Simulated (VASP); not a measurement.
# BePd (P4/mmm) in VASP: a series of runs

BePd is run at these levels: PBEsol; tasks: single point.

Program: VASP 6.6.1. These are calculated values, not measurements. Logs are shortened: lines on timing, memory, paths and dates and some standing lists are left out, and cuts for length are marked.

## (1) The cell of the first run

It takes space group P4/mmm (No. 123, tetragonal). Conventional cell: a = 2.855 Å, b = 2.855 Å, c = 2.771 Å, α = 90.00°, β = 90.00°, γ = 90.00°. Within 3.2 Å of Be (site symmetry 4/mmm) lie 8 Pd at 2.45 Å and 6 Be at 2.77 to 2.86 Å. Within 3.2 Å of Pd (site symmetry 4/mmm) lie 8 Be at 2.45 Å and 6 Pd at 2.77 to 2.86 Å.

## (2) Single point, PBEsol (strain +0.015 along x and y, -0.015 along z)

INCAR

```
ALGO = Normal
EDIFF = 1E-6
ENCUT = 520
GGA = PS
ISIF = 2
ISMEAR = 0
LASPH = True
LCHARG = True
LELF = True
LREAL = False
LVHAR = True
LWAVE = False
NBANDS = 13
NELM = 100
PREC = Accurate
SIGMA = 0.15
```

KPOINTS

```
k-points
0
Gamma
  16 16 16
```

POSCAR

```
BePd
1.0
    2.8551950000      0.0000000000      0.0000000000
    0.0000000000      2.8551950000      0.0000000000
    0.0000000000      0.0000000000      2.7708050000
Be Pd
1 1
Direct
    0.0000000000      0.0000000000      0.0000000000
    0.5000000000      0.5000000000      0.5000000000
```

Potentials or basis: VASP PAW PBE potentials, release 64 (Be, Pd).

The run is started by

```
$ cat potpaw_PBE.64/Be/POTCAR potpaw_PBE.64/Pd/POTCAR > POTCAR
$ mpirun -np 1 vasp_std > vasp.out
```

OUTCAR:

```text
EDIFF = 1E-6
   ENCUT = 520
   GGA = PS
   ISIF = 2
   ISMEAR = 0
   LASPH = True
   LREAL = False
   NELM = 100
   PREC = Accurate

 ion  position               nearest neighbor table
   1  0.000  0.000  0.000-   2 2.45   2 2.45   2 2.45   2 2.45   2 2.45   2 2.45   2 2.45   2 2.45

   2  0.500  0.500  0.500-   1 2.45   1 2.45   1 2.45   1 2.45   1 2.45   1 2.45   1 2.45   1 2.45

  LATTYP: Found a simple tetragonal cell.
 ALAT       =     2.8551950000
 C/A-ratio  =     0.9704433498

  Lattice vectors:

 A1 = (   2.8551950000,   0.0000000000,   0.0000000000)
 A2 = (   0.0000000000,   2.8551950000,   0.0000000000)
 A3 = (   0.0000000000,   0.0000000000,   2.7708050000)

Analysis of symmetry for initial positions (statically):
=====================================================================
 Subroutine PRICEL returns:
 Original cell was already a primitive cell.

 Routine SETGRP: Setting up the symmetry group for a
 simple tetragonal supercell.

 Subroutine GETGRP returns: Found 16 space group operations
 (whereof 16 operations were pure point group operations)
 out of a pool of 16 trial point group operations.

The static configuration has the point symmetry D_4h.

Analysis of symmetry for dynamics (positions and initial velocities):
=====================================================================
 Subroutine PRICEL returns:
 Original cell was already a primitive cell.

 Routine SETGRP: Setting up the symmetry group for a
 simple tetragonal supercell.

 Subroutine GETGRP returns: Found 16 space group operations
 (whereof 16 operations were pure point group operations)
 out of a pool of 16 trial point group operations.

The dynamic configuration has the point symmetry D_4h.

 Subroutine INISYM returns: Found 16 space group operations
 (whereof 16 operations are pure point group operations),
 and found     1 'primitive' translations

----------------------------------------------------------------------------------------

                                     Primitive cell

  volume of cell :      22.5880

  direct lattice vectors                    reciprocal lattice vectors
     2.855195000  0.000000000  0.000000000     0.350238775  0.000000000  0.000000000
     0.000000000  2.855195000  0.000000000     0.000000000  0.350238775  0.000000000
     0.000000000  0.000000000  2.770805000     0.000000000  0.000000000  0.360905946

  length of vectors
     2.855195000  2.855195000  2.770805000     0.350238775  0.350238775  0.360905946

  position of ions in fractional coordinates (direct lattice)
     0.000000000  0.000000000  0.000000000
     0.500000000  0.500000000  0.500000000

  ion indices of the primitive-cell ions
   primitive index   ion index
                 1           1
                 2           2

----------------------------------------------------------------------------------------

 KPOINTS: k-points

Automatic generation of k-mesh.
 Grid dimensions read from file:
 generate k-points for:   16   16   16

 Generating k-lattice:

  Cartesian coordinates                     Fractional coordinates (reciprocal lattice)
     0.021889923  0.000000000  0.000000000     0.062500000  0.000000000  0.000000000
     0.000000000  0.021889923  0.000000000     0.000000000  0.062500000  0.000000000
     0.000000000  0.000000000  0.022556622     0.000000000  0.000000000  0.062500000

  Length of vectors
     0.021889923  0.021889923  0.022556622

  Shift w.r.t. Gamma in fractional coordinates (k-lattice)
     0.000000000  0.000000000  0.000000000

 Subroutine IBZKPT returns following result:
 ===========================================

 Found    405 irreducible k-points:

 Following reciprocal coordinates:
            Coordinates               Weight
  0.000000  0.000000  0.000000      1.000000
  0.062500  0.000000  0.000000      4.000000
  0.125000  0.000000  0.000000      4.000000
  0.187500  0.000000  0.000000      4.000000
  0.250000  0.000000  0.000000      4.000000
  0.312500  0.000000  0.000000      4.000000
[... 16 lines left out ...]
  0.437500  0.125000  0.000000      8.000000
  0.500000  0.125000  0.000000      4.000000
 [... further k-points ...]
   k-points           NKPTS =    405   k-points in BZ     NKDIM =    405   number of bands    NBANDS=     13
   number of dos      NEDOS =    301   number of ions     NIONS =      2
   total plane-waves  NPLWV =  13824
   dimension x,y,z NGX =    24 NGY =   24 NGZ =   24
   dimension x,y,z NGXF=    48 NGYF=   48 NGZF=   48
   ions per type =               1   1
   NGX,Y,Z   is equivalent  to a cutoff of  13.97, 13.97, 14.40 a.u.
   NGXF,Y,Z  is equivalent  to a cutoff of  27.95, 27.95, 28.80 a.u.
 SYSTEM =  unknown system
   PREC   = accura    normal or accurate (medium, high low for compatibility)
   ISTART =      0    job   : 0-new  1-cont  2-samecut
   ICHARG =      2    charge: 1-file 2-atom 10-const
   ISPIN  =      1    spin polarized calculation?
   LNONCOLLINEAR =      F non collinear calculations
   LSORBIT =      F    spin-orbit coupling
   LASPH  =      T    aspherical Exc in radial PAW
   ENCUT  =  520.0 eV  38.22 Ry    6.18 a.u.   5.31  5.31  5.15*2*pi/ulx,y,z
   NELM   =    100;   NELMIN=  2; NELMDL= -5     # of ELM steps
   EDIFF  = 0.1E-05   stopping-criterion for ELM
   LREAL  =      F    real-space projection
   EDIFFG = 0.1E-04   stopping-criterion for IOM
   NSW    =      0    number of steps for IOM
   IBRION =     -1    ionic relax: 0-MD 1-quasi-New 2-CG
   NFREE  =      0    steps in history (QN), initial steepest desc. (CG)
   ISIF   =      2    stress and relaxation
   ISYM   =      2    0-nonsym 1-usesym 2-fastsym
   POTIM  = 0.5000    time-step for ionic-motion
   TEBEG  =    0.0;   TEEND  =   0.0 temperature during run
   PSTRESS=    0.0 pullay stress
   NELECT =      12.0000    total number of electrons
   NUPDOWN=      -1.0000    fix difference up-down
   EMIN   =  10.00;   EMAX   =-10.00  energy-range for DOS
   EFERMI =   0.00;   METHOD = LEGACY
   ISMEAR =     0;   SIGMA  =   0.15  broadening in eV -4-tet -1-fermi 0-gaus
   EFERMI_NEDOS =   21; number of points for ismear=-14 and -15
   IALGO  =     38    algorithm
   IMIX   =      4    mixing-type and parameters
     AMIX     =   0.40;   BMIX     =  1.00
     AMIX_MAG =   1.60;   BMIX_MAG =  1.00
  volume/ion in A,a.u.               =      11.29        76.22
  Fermi-wavevector in a.u.,A,eV,Ry     =   1.325896  2.505580 23.919039  1.758000
  Thomas-Fermi vector in A             =   2.455323
   LORBIT       =      0    0 simple, 1 ext, 2 COOP (PROOUT), +10 PAW based schemes
   GGA     = PS    functional components
   LHFCALC =     F    Hartree Fock is set to
   AEXX    =    0.0000 exact exchange contribution
   IVDW    =     0    specifies the selected vdW correction
   LEPSILON=     F    determine dielectric tensor
   LRPA    =     F    only Hartree local field effects (RPA)
 non-spin polarized calculation
 Gauss-broadening in eV      SIGMA  =   0.15
  energy-cutoff  :      520.00
  volume of cell :       22.59
 maximum number of plane-waves:       624
 NGX is ok and might be reduce to    24
   NGX = 11   NGY = 11   NGZ = 11

 number of electron      11.9999999 magnetization

 Free energy of the ion-electron system (eV)
  ---------------------------------------------------
  ext. energy  EPLUGINS =         0.00000000
  ---------------------------------------------------
  free energy    TOTEN  =       -11.20062610 eV

  energy without entropy =      -11.19178635  energy(sigma->0) =      -11.19620622

 E-fermi :   9.5494     XC(G=0): -12.4274

 val. band max:        9.5359554694   @ k =   0.3125   0.0625   0.5000
 cond. band min:       9.5540933152   @ k =   0.5000   0.1875   0.3750
 fundamental gap:      0.0181378459
 Fermi energy:         9.5493712454

 k-point     1 :       0.0000    0.0000    0.0000
  band No.  band energies     occupation
      1      -0.0060      2.00000
      2       4.0267      2.00000
      3       4.1206      2.00000
      4       7.1885      2.00000
      5       7.3308      2.00000
      6       7.3308      2.00000
      7      14.6404      0.00000
      8      14.6404      0.00000
      9      15.5217      0.00000
     10      23.5792      0.00000
     11      23.7825      0.00000
     12      26.2333      0.00000
     13      32.6357      0.00000

 k-point     2 :       0.0625    0.0000    0.0000
  band No.  band energies     occupation
      1       0.0672      2.00000
      2       4.0461      2.00000
      3       4.1516      2.00000
      4       7.1143      2.00000
      5       7.2661      2.00000
      6       7.3355      2.00000
      7      14.3561      0.00000
      8      14.7849      0.00000
      9      15.6534      0.00000
     10      23.5729      0.00000
     11      23.9762      0.00000
     12      26.2419      0.00000
     13      32.3155      0.00000

 k-point     3 :       0.1250    0.0000    0.0000
  band No.  band energies     occupation
      1       0.2819      2.00000
      2       4.0975      2.00000
      3       4.2444      2.00000
      4       6.9139      2.00000
      5       7.0898      2.00000
      6       7.3489      2.00000
      7      13.6266      0.00000
      8      15.1960      0.00000
      9      16.0306      0.00000
     10      23.2573      0.00000
     11      24.6396      0.00000
     12      26.3666      0.00000
     13      31.1644      0.00000

 k-point     4 :       0.1875    0.0000    0.0000
  band No.  band energies     occupation
      1       0.6229      2.00000
      2       4.1709      2.00000
      3       4.3886      2.00000
      4       6.6389      2.00000
      5       6.8442      2.00000
      6       7.3691      2.00000
      7      12.6792      0.00000
      8      15.8212      0.00000
      9      16.6091      0.00000
     10      22.7824      0.00000
     11      25.0949      0.00000
     12      26.8714      0.00000
     13      29.6215      0.00000

 k-point     5 :       0.2500    0.0000    0.0000
  band No.  band energies     occupation
      1       1.0637      2.00000
      2       4.2568      2.00000
      3       4.5575      2.00000
      4       6.3448      2.00000
      5       6.5776      2.00000
      6       7.3930      2.00000
      7      11.6905      0.00000
      8      16.6011      0.00000
      9      17.3350      0.00000
     10      22.2489      0.00000
     11      25.1678      0.00000
     12      27.4202      0.00000
     13      28.0380      0.00000
[... 257 lines left out ...]
 k-point    22 :       0.3750    0.1250    0.0000
  band No.  band energies     occupation
      1       2.3362      2.00000
      2       4.4286      2.00000
      3       4.7108      2.00000
      4       6.0261      2.00000
      5       6.1927      2.00000
      6       7.2650      2.00000
      7      10.1762      0.00000
      8      17.0740      0.00000
      9      19.0362      0.00000
     10      21.8138      0.00000
     11      23.5368      0.00000
     12      25.8969      0.00000
     13      26.5384      0.00000

 k-point    23 :       0.4375    0.1250    0.0000
  band No.  band energies     occupation
      1       2.7546      2.00000
      2       4.3325      2.00000
      3       4.6674      2.00000
      4       6.0729      2.00000
      5       6.1772      2.00000
      6       7.2838      2.00000
      7       9.5941      0.67322
      8      17.7165      0.00000
      9      19.5818      0.00000
     10      21.3013      0.00000
     11      23.0430      0.00000
     12      25.6939      0.00000
     13      25.7323      0.00000

 k-point    24 :       0.5000    0.1250    0.0000
  band No.  band energies     occupation
      1       2.9365      2.00000
      2       4.2466      2.00000
      3       4.6651      2.00000
      4       6.0316      2.00000
      5       6.2549      2.00000
      6       7.2904      2.00000
      7       9.3761      1.89762
      8      17.9971      0.00000
      9      19.8004      0.00000
     10      21.0640      0.00000
     11      22.8688      0.00000
     12      25.4272      0.00000
     13      25.6240      0.00000

 [... further k-points ...]

------------------------ aborting loop because EDIFF is reached ----------------------------------------

  FORCE on cell =-STRESS in cart. coord.  units (eV):
  Direction    XX          YY          ZZ          XY          YZ          ZX
  --------------------------------------------------------------------------------------
  -------------------------------------------------------------------------------------
  Total       -0.8599973     -0.8599973     -0.5005772      0.0000000      0.0000000      0.0000000
  in kB      -61.0000481    -61.0000481    -35.5061919      0.0000000      0.0000000      0.0000000
  external PRESSURE =     -52.5020960 kB  Pullay stress =       0.0000000 kB

 VOLUME and BASIS-vectors are now :
 -----------------------------------------------------------------------------
  energy-cutoff  :      520.00
  volume of cell :       22.59
      direct lattice vectors                 reciprocal lattice vectors
     2.855195000  0.000000000  0.000000000     0.350238775  0.000000000  0.000000000
     0.000000000  2.855195000  0.000000000     0.000000000  0.350238775  0.000000000
     0.000000000  0.000000000  2.770805000     0.000000000  0.000000000  0.360905946

 POSITION                                       TOTAL-FORCE (eV/Angst)
 -----------------------------------------------------------------------------------
      0.00000      0.00000      0.00000         0.000000      0.000000      0.000000
      1.42760      1.42760      1.38540         0.000000      0.000000      0.000000
 -----------------------------------------------------------------------------------
    total drift:                                0.000000     -0.000000     -0.000000

  FREE ENERGIE OF THE ION-ELECTRON SYSTEM (eV)
  ---------------------------------------------------
  free  energy   TOTEN  =       -11.2006261004 eV

  energy  without entropy=      -11.1917863494  energy(sigma->0) =      -11.19620622
```

It took 26 s on 1 thread of Intel Xeon 6975P-C (Granite Rapids), shared host; peak memory 0.24 GiB.

Results:

- Free energy: -11.2006 eV
- Pressure: -5.3 GPa
- Band gap on the k mesh: zero (bands 6 and 7 overlap by 6.11 eV)

Stress tensor (GPa, compression positive):
```
-6.10  0.00  0.00
 0.00 -6.10  0.00
 0.00  0.00 -3.55
```

Levels at points of the mesh, in eV from the Fermi level:
```tsv
k point	band 3	band 4	band 5	band 6	band 7	band 8	band 9	band 10
(0.00, 0.00, 0.00)	-5.43	-2.36	-2.22	-2.22	5.09	5.09	5.97	14.03
(0.50, 0.00, 0.00)	-4.73	-3.86	-3.58	-2.09	-0.16	9.97	10.43	11.42
(0.50, 0.50, 0.00)	-3.12	-3.12	-1.91	-1.91	-1.35	5.09	5.78	9.18
(0.00, 0.00, 0.50)	-4.41	-3.91	-3.91	-2.19	0.30	10.09	10.09	11.30
(0.50, 0.00, 0.50)	-3.39	-3.27	-1.80	-1.65	-1.21	5.53	6.06	8.60
(0.50, 0.50, 0.50)	-6.18	-1.26	-1.10	4.73	5.54	5.54	5.58	6.44
```

Caveat: the cell differs from its parent crystal (strain +0.015 along x and y, -0.015 along z); the cell stands under tension; the PAW data sets were made with another functional, which shifts forces and pressure a little.

[end of part 1 of 2]
